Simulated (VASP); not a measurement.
# ScGa3 (Pm-3m) in VASP: further runs

The runs below take ScGa3 through single point, relaxation of cell and atoms, with PBEsol.

All numbers are computed with VASP 6.6.1; they aren't measurements. Logs are shortened: lines on timing, memory, paths and dates and some standing lists are left out, and cuts for length are marked.

### 1 The cell of the first run

Symmetry: Pm-3m, No. 221, cubic system. Conventional cell: a = 4.050 Å, b = 4.050 Å, c = 4.050 Å, α = 90.00°, β = 90.00°, γ = 90.00°. Within 3.8 Å of Sc (site symmetry m-3m) lie 12 Ga at 2.86 Å. Within 3.8 Å of Ga (site symmetry 4/mmm) lie 4 Sc at 2.86 Å and 8 Ga at 2.86 Å.

### 2 Single point, PBEsol

INCAR

```
ALGO     = Fast           # electronic algorithm
EDIFF    = 1E-6           # SCF threshold, eV
ENCUT    = 520            # plane-wave cutoff, eV
GGA      = PS             # functional
ISIF     = 2              # what is computed and relaxed
ISMEAR   = -1             # smearing method
LASPH    = True           # aspherical terms in the spheres
LCHARG   = False          # write CHGCAR
LREAL    = False          # projectors in reciprocal space
LWAVE    = False          # write WAVECAR
NBANDS   = 33             # bands
NELM     = 80             # most SCF steps
PREC     = Accurate       # precision mode
SIGMA    = 0.15           # smearing width, eV
```

KPOINTS

```
k-points
0
Gamma
  12 12 12
```

POSCAR

```
ScGa3
1.0
    4.0495898759      0.0000000000      0.0000000000
    0.0000000000      4.0495898759      0.0000000000
    0.0000000000      0.0000000000      4.0495898759
Sc Ga
1 3
Direct
    0.0000000000      0.0000000000      0.0000000000
    0.0000000000      0.5000000000      0.5000000000
    0.5000000000      0.0000000000      0.5000000000
    0.5000000000      0.5000000000      0.0000000000
```

Potentials or basis: VASP PAW PBE potentials, release 64 (Sc_sv, Ga_d).

Launch:

```
> cat potpaw_PBE.64/Sc_sv/POTCAR potpaw_PBE.64/Ga_d/POTCAR > POTCAR
> mpirun -np 1 vasp_std > vasp.out
```

OUTCAR:

```text
EDIFF = 1E-6
   ENCUT = 520
   GGA = PS
   ISIF = 2
   ISMEAR = -1
   LASPH = True
   LREAL = False
   NELM = 80
   PREC = Accurate

 ion  position               nearest neighbor table
   1  0.000  0.000  0.000-   2 2.86   3 2.86   4 2.86   2 2.86   3 2.86   2 2.86   4 2.86   2 2.86
                             3 2.86   4 2.86   3 2.86   4 2.86
   2  0.000  0.500  0.500-   1 2.86   3 2.86   4 2.86   1 2.86   4 2.86   1 2.86   3 2.86   1 2.86
                             3 2.86   4 2.86   4 2.86   3 2.86
   3  0.500  0.000  0.500-   1 2.86   2 2.86   4 2.86   1 2.86   4 2.86   2 2.86   4 2.86   4 2.86
                             1 2.86   2 2.86   1 2.86   2 2.86
   4  0.500  0.500  0.000-   1 2.86   2 2.86   3 2.86   2 2.86   3 2.86   1 2.86   3 2.86   3 2.86
                             1 2.86   2 2.86   2 2.86   1 2.86

  LATTYP: Found a simple cubic cell.
 ALAT       =     4.0495898759

  Lattice vectors:

 A1 = (   4.0495898759,   0.0000000000,   0.0000000000)
 A2 = (   0.0000000000,   4.0495898759,   0.0000000000)
 A3 = (   0.0000000000,   0.0000000000,   4.0495898759)

Analysis of symmetry for initial positions (statically):
=====================================================================
 Subroutine PRICEL returns:
 Original cell was already a primitive cell.

 Routine SETGRP: Setting up the symmetry group for a
 simple cubic supercell.

 Subroutine GETGRP returns: Found 48 space group operations
 (whereof 48 operations were pure point group operations)
 out of a pool of 48 trial point group operations.

The static configuration has the point symmetry O_h .

Analysis of symmetry for dynamics (positions and initial velocities):
=====================================================================
 Subroutine PRICEL returns:
 Original cell was already a primitive cell.

 Routine SETGRP: Setting up the symmetry group for a
 simple cubic supercell.

 Subroutine GETGRP returns: Found 48 space group operations
 (whereof 48 operations were pure point group operations)
 out of a pool of 48 trial point group operations.

The dynamic configuration has the point symmetry O_h .

 Subroutine INISYM returns: Found 48 space group operations
 (whereof 48 operations are pure point group operations),
 and found     1 'primitive' translations

----------------------------------------------------------------------------------------

                                     Primitive cell
[... 87 lines left out ...]
   ISTART =      0    job   : 0-new  1-cont  2-samecut
   ICHARG =      2    charge: 1-file 2-atom 10-const
   ISPIN  =      1    spin polarized calculation?
   LNONCOLLINEAR =      F non collinear calculations
   LSORBIT =      F    spin-orbit coupling
   LASPH  =      T    aspherical Exc in radial PAW
   ENCUT  =  520.0 eV  38.22 Ry    6.18 a.u.   7.53  7.53  7.53*2*pi/ulx,y,z
   NELM   =     80;   NELMIN=  2; NELMDL= -5     # of ELM steps
   EDIFF  = 0.1E-05   stopping-criterion for ELM
   LREAL  =      F    real-space projection
[... 7 lines left out ...]
   TEBEG  =    0.0;   TEEND  =   0.0 temperature during run
   PSTRESS=    0.0 pullay stress
   NELECT =      50.0000    total number of electrons
   NUPDOWN=      -1.0000    fix difference up-down
   EMIN   =  10.00;   EMAX   =-10.00  energy-range for DOS
   EFERMI =   0.00;   METHOD = LEGACY
   ISMEAR =    -1;   SIGMA  =   0.15  broadening in eV -4-tet -1-fermi 0-gaus
   EFERMI_NEDOS =   21; number of points for ismear=-14 and -15
   IALGO  =     68    algorithm
   IMIX   =      4    mixing-type and parameters
     AMIX     =   0.40;   BMIX     =  1.00
     AMIX_MAG =   1.60;   BMIX_MAG =  1.00
  volume/ion in A,a.u.               =      16.60       112.04
  Fermi-wavevector in a.u.,A,eV,Ry     =   1.489317  2.814401 30.178605  2.218065
  Thomas-Fermi vector in A             =   2.602241
   LORBIT       =      0    0 simple, 1 ext, 2 COOP (PROOUT), +10 PAW based schemes
   GGA     = PS    functional components
   LHFCALC =     F    Hartree Fock is set to
   AEXX    =    0.0000 exact exchange contribution
   IVDW    =     0    specifies the selected vdW correction
   LEPSILON=     F    determine dielectric tensor
   LRPA    =     F    only Hartree local field effects (RPA)
 non-spin polarized calculation
 RMM-DIIS sequential band-by-band and
  energy-cutoff  :      520.00
  volume of cell :       66.41
 maximum number of plane-waves:      1809
   NGX = 15   NGY = 15   NGZ = 15

 number of electron      50.0000064 magnetization

 Free energy of the ion-electron system (eV)
  ---------------------------------------------------
  ext. energy  EPLUGINS =         0.00000000
  ---------------------------------------------------
  free energy    TOTEN  =       -18.91732635 eV

  energy without entropy =      -18.80901126  energy(sigma->0) =      -18.86316881

 E-fermi :   6.6519     XC(G=0): -11.7964

 val. band max:        6.5562579968   @ k =   0.2500   0.0000   0.0000
 cond. band min:       6.6524710463   @ k =   0.2500   0.1667   0.0000
 fundamental gap:      0.0962130495
 Fermi energy:         6.6518822495

 k-point     1 :       0.0000    0.0000    0.0000
  band No.  band energies     occupation
      1     -42.3622      2.00000
      2     -21.1469      2.00000
      3     -21.1469      2.00000
      4     -21.1469      2.00000
      5      -8.5424      2.00000
      6      -8.5131      2.00000
[... 853 lines left out ...]
     32      11.5389      0.00000
     33      13.1770      0.00000

 [... further k-points ...]

------------------------ aborting loop because EDIFF is reached ----------------------------------------

  FORCE on cell =-STRESS in cart. coord.  units (eV):
  Direction    XX          YY          ZZ          XY          YZ          ZX
  --------------------------------------------------------------------------------------
  -------------------------------------------------------------------------------------
  Total        0.0663517      0.0663517      0.0663517      0.0000000     -0.0000000      0.0000000
  in kB        1.6007721      1.6007721      1.6007721      0.0000000     -0.0000000      0.0000000
  external PRESSURE =       1.6007721 kB  Pullay stress =       0.0000000 kB

 VOLUME and BASIS-vectors are now :
 -----------------------------------------------------------------------------
  energy-cutoff  :      520.00
  volume of cell :       66.41
      direct lattice vectors                 reciprocal lattice vectors
     4.049589876  0.000000000  0.000000000     0.246938587  0.000000000  0.000000000
     0.000000000  4.049589876  0.000000000     0.000000000  0.246938587  0.000000000
     0.000000000  0.000000000  4.049589876     0.000000000  0.000000000  0.246938587

 POSITION                                       TOTAL-FORCE (eV/Angst)
 -----------------------------------------------------------------------------------
      0.00000      0.00000      0.00000         0.000000      0.000000      0.000000
      0.00000      2.02479      2.02479         0.000000      0.000000      0.000000
      2.02479      0.00000      2.02479         0.000000      0.000000      0.000000
      2.02479      2.02479      0.00000         0.000000      0.000000      0.000000
 -----------------------------------------------------------------------------------
    total drift:                                0.000000      0.000000     -0.000000

  FREE ENERGIE OF THE ION-ELECTRON SYSTEM (eV)
  ---------------------------------------------------
  free  energy   TOTEN  =       -18.9173263477 eV

  energy  without entropy=      -18.8090112647  energy(sigma->0) =      -18.86316881
```

It took 96 s on 1 thread of AMD EPYC 9R45 (Zen 5), shared host; peak memory 0.25 GiB.

Results:

```yaml
Free_energy: -18.9173 eV
Pressure: 0.2 GPa
Band_gap_on_the_k_mesh: zero (bands 25 and 26 overlap by 3.59 eV)
```

Caveat: the PAW data sets were made with another functional, which shifts forces and pressure a little.

[end of part 1 of 2]

The gap in the log of VASP goes by the Fermi energy; the results here count the filled bands.